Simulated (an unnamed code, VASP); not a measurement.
# HfS2: VASP beside the unnamed code, part 2 of 2

One calculation is typed for both programs; each brings its own data sets. How far apart do they land? Of the first pair: The cell is taken from a series of runs on this material, whose earlier steps may have relaxed, scaled, displaced or heated it; both programs get it as it stands.

VASP 6.6.1 and the unnamed code.

So far: Set-up; the unnamed code: relaxation of cell and atoms, PBEsol; VASP: relaxation of cell and atoms, PBEsol; Differences.

### Step 5. VASP: relaxation of cell and atoms, PBE, spin-orbit coupling

Level of this step: PBE, spin-orbit coupling; plane waves and PAW (Hf_pv, S) (VASP).

The relaxed volume is the usual yardstick between codes: in a stiff, nearly cubic crystal its relative difference is about their pressure difference at one cell divided by the bulk modulus.

INCAR

```
SYSTEM = HfS2
PREC = Accurate
ENCUT = 500
EDIFF = 1E-07
NELM = 200
ISMEAR = 0
SIGMA = 0.01
LREAL = .FALSE.
ALGO = Normal
GGA = PE
LNONCOLLINEAR = .TRUE.
MAGMOM = 0 0 0 0 0 0 0 0 0
NBANDS = 34
GGA_COMPAT = .FALSE.
LASPH = .TRUE.
LSORBIT = .TRUE.
LMAXMIX = 4
LORBIT = 11
LWAVE = .FALSE.
LCHARG = .FALSE.
ISIF = 3
IBRION = 2
NSW = 80
EDIFFG = -0.005
NELMIN = 4
EFERMI = MIDGAP
KPAR = 2
```

POSCAR

```
HfS2
1.0
    3.6428004865      0.0000000000      0.0000000000
   -1.8214002433      3.1547578541      0.0000000000
    0.0000000000      0.0000000000      6.6405319570
Hf S
1 2
Direct
    0.0000000000      0.0000000000      0.0000000000
    0.6666667202      0.3333334405      0.7824107447
    0.3333332798      0.6666665595      0.2175892553
```

KPOINTS

```
Automatic mesh
0
Gamma
9 9 4
0 0 0
```

The projector-augmented-wave data sets are Hf_pv and S (PBE family, release 64).

Started as:

```console
$ mpirun -np 2 vasp_ncl
```

Numbers of over 12 decimals in the logs are rounded to 6 here.

The program printed:

```text
[banner, memory and clock lines left out]
running    2 mpi-ranks, on    1 nodes
[...]
LDA part: xc-table for (Slater+PW92), standard interpolation
 POSCAR, INCAR and KPOINTS ok, starting setup
[...]
entering main loop
       N       E                     dE             d eps       ncg     rms          rms(c)
DAV:   1     0.111665749637E+03    0.11167E+03   -0.10253E+04  3020   0.111E+03
DAV:   2    -0.168847040419E+02   -0.12855E+03   -0.12289E+03  3706   0.263E+02
DAV:   3    -0.252787854454E+02   -0.83941E+01   -0.83063E+01  3740   0.565E+01
DAV:   4    -0.254608232877E+02   -0.18204E+00   -0.18173E+00  3884   0.954E+00
[...]
DAV:  15    -0.235829667645E+02   -0.17511E-05   -0.21993E-06  3304   0.105E-02    0.613E-03
DAV:  16    -0.235829669090E+02   -0.14448E-06   -0.13613E-07  3252   0.236E-03    0.312E-03
DAV:  17    -0.235829669655E+02   -0.56504E-07   -0.10491E-08  2172   0.678E-04
   1 F= -.23582967E+02 E0= -.23582967E+02  d E =-.235830E+02  mag=    -0.0000     0.0000    -0.0000
[... from here on, the cycles between the ionic steps are left out ...]
   2 F= -.23582968E+02 E0= -.23582968E+02  d E =-.806301E-06  mag=    -0.0000     0.0000    -0.0000
   3 F= -.23582969E+02 E0= -.23582969E+02  d E =-.196399E-05  mag=    -0.0000    -0.0000    -0.0000
   4 F= -.23582973E+02 E0= -.23582973E+02  d E =-.401826E-05  mag=    -0.0000     0.0000     0.0000
[...]
trial-energy change:   -0.000004  1 .order   -0.000003   -0.000003   -0.000004
 step:   3.6058(harm=  3.6058)  dis= 0.00105  next Energy=   -23.582985 (dE=-0.162E-04)
 reached required accuracy - stopping structural energy minimisation
```

Parts of OUTCAR (step 5):

```text
  Total        0.0006011      0.0006011      0.0096079     -0.0000000      0.0000000     -0.0000000
  in kB        0.0126135      0.0126135      0.2016187     -0.0000000      0.0000000     -0.0000000
  external PRESSURE =       0.0756152 kB  Pullay stress =       0.0000000 kB

 POSITION                                       TOTAL-FORCE (eV/Angst)
 -----------------------------------------------------------------------------------
     -1.82159      3.15509      0.00000         0.000000     -0.000000      0.000000
      1.82159      1.05170      5.19728        -0.000000     -0.000000      0.004550
      0.00000      2.10339      1.44498        -0.000000      0.000000     -0.004550
 -----------------------------------------------------------------------------------
    total drift:                               -0.000000      0.000000     -0.000000

  FREE ENERGIE OF THE ION-ELECTRON SYSTEM (eV)
  ---------------------------------------------------
  free  energy   TOTEN  =       -23.5829729477 eV

  energy  without entropy=      -23.5829729477  energy(sigma->0) =      -23.58297295

 magnetization (x)
# of ion       s       p       d       tot
------------------------------------------
    1        0.000  -0.000  -0.000  -0.000
    2       -0.000  -0.000   0.000  -0.000
    3       -0.000  -0.000   0.000  -0.000
--------------------------------------------------
tot         -0.000  -0.000  -0.000  -0.000

 magnetization (y)
# of ion       s       p       d       tot
------------------------------------------
    1        0.000   0.000   0.000   0.000
    2        0.000   0.000   0.000   0.000
    3        0.000   0.000   0.000   0.000
--------------------------------------------------
tot          0.000   0.000   0.000   0.000

 magnetization (z)
# of ion       s       p       d       tot
------------------------------------------
    1       -0.000   0.000   0.000  -0.000
    2        0.000   0.000   0.000   0.000
    3        0.000   0.000   0.000   0.000
--------------------------------------------------
tot         -0.000   0.000   0.000  -0.000

[... 1 part as in an earlier step ...]

[... 3 further parts left out ...]
[key lines of the parts left out:]
E-fermi :   2.6492
```

### Step 6. The unnamed code: relaxation of cell and atoms, PBE, spin-orbit coupling

Its own start cell and the same functional and mesh now go to the unnamed code, which takes its cutoff from its data sets.

The two relaxations start from unlike cells of this crystal, so only their ends are compared.

input.yaml

```yaml
crystal:
  lattice:
    - [3.593152324, 0.0, 0.0]
    - [-1.796576162, 3.1117611923, 0.0]
    - [0.0, 0.0, 5.9468143537]
  atoms:
    - { symbol: Hf, position: [0.0, 0.0, 0.0] }
    - { symbol: S, position: [0.6666666667, 0.3333333333, 0.7563177165] }
    - { symbol: S, position: [0.3333333333, 0.6666666667, 0.2436822835] }
kpoints:
  mp_grid: { grid: [9, 9, 4] }
hamiltonian:
  xc: pbe
  pseudopotentials: { kind: paw_fr, paw: { folder: soft_1 } }
scf:
  occupations: { method: fixed }
output:
  forces: true
  stress: true
  eigenvalues: true
magnetization:
  noncollinear: true
  spin_orbit: true
relax:
  adjacent_minimum: "off"
  f_tol: 0.001
  max_steps: 60
  cell: { stress_tol: 0.01 }
```

Started as:

```console
$ dft run input.yaml --threads 8 --pin off --max-ram 16384MiB --backend cpu --events-out ev --progress --plain --runs-dir out
```

The program printed:

```text
[...]
non-collinear run that drives no moment, with spin-orbit: no starting moment large enough to seed its density (crystal.atoms[].spin), no starting occupations that ask for one, no magnetisation constraint and no magnetic field, so the semilocal B_xc is pinned to zero
Crystal: 3 atoms, lattice volume = 66.492 Å³
[...]
--- Relaxed structure (15 steps of the walk, 15 accepted, 3 SCFs on fresh bases) ---
[...]
cell:  # Å, volume = 79.1430 Å³
    - [3.649383, 0, 0]
    - [-1.824691, 3.160458, 1.9522146545507316e-17]
    - [0, 3.7308319667988755e-17, 6.861881]
  atoms:
    - { symbol: Hf, position: [0, 0, 3.8894179254085147e-19] }
    - { symbol: S, position: [0.666667, 0.333333, 0.789178] }
    - { symbol: S, position: [0.333333, 0.666667, 0.210822] }
[key lines of the parts left out:]
SCF converged after 9 iterations
Magnetization: |M| = 0.0000 μB,  M = (+0.0000, +0.0000, +0.0000) μB
Free energy (F): -17549.709077 eV
Fermi energy:    6.142656 eV
P = ⅓ Tr σ = 0.0048 GPa (0.048 kbar)
```

Run time: 83 s. Hardware: 8 threads of Arm Neoverse V1, shared host; peak memory 0.96 GiB.

### Step 7. Comparison

What differs besides the data sets and the points named for the pairs above, as far as they apply: spin-orbit coupling enters by fully relativistic files in the unnamed code and inside the spheres in VASP; the data sets hold 38 valence electrons in the unnamed code (on its PAW fully relativistic soft_1 files) and 22 in VASP. Total energies have different zeros and are not compared.

The two programs side by side:

```
                                         quantity  unnamed  VASP  difference
                                      volume (Å³)   79.14  76.35     +3.66 %
edge a after relaxation, in the typed setting (Å)   3.649  3.643     +0.17 %
edge c after relaxation, in the typed setting (Å)   6.862  6.642     +3.31 %
```

### Step 8. Summary of results

```json
{
  "difference in volume (relaxation of cell and atoms, PBEsol)": "0.38 %",
  "difference in volume (relaxation of cell and atoms, PBE, spin-orbit coupling)": "3.7 %"
}
```

The difference in volume is 3.7 % (relaxation of cell and atoms, PBE, spin-orbit coupling), beyond the 1.2 % picked in this series as the mark of a large difference, as far as the stopping tolerances let one tell. The data sets hold unlike numbers of valence electrons (38 in the unnamed code and 22 in VASP), so part of the differences may come from the potentials. What causes the difference of the relaxation of cell and atoms, PBE, spin-orbit coupling pair stays open here. 4 further pairs of this series are not shown here. Such differences can come from data sets, numerical settings and the points named under the comparisons, not from the functional's error against experiment.

[Lines on the potential files, build, host, timing and source positions are cut from VASP's logs without a mark.]

[Logs are printed without paths, hosts, clocks, repeated set-up lines and the standing remarks that a program may print on its own settings, such as how far it seeks lower states.]

[Hosts, paths, dates, database ids (printed as entryN), source tags and the programs' standing remarks are cut or masked in the printed files.]

[VASP runs that did not converge can be left out without a line of their own.]
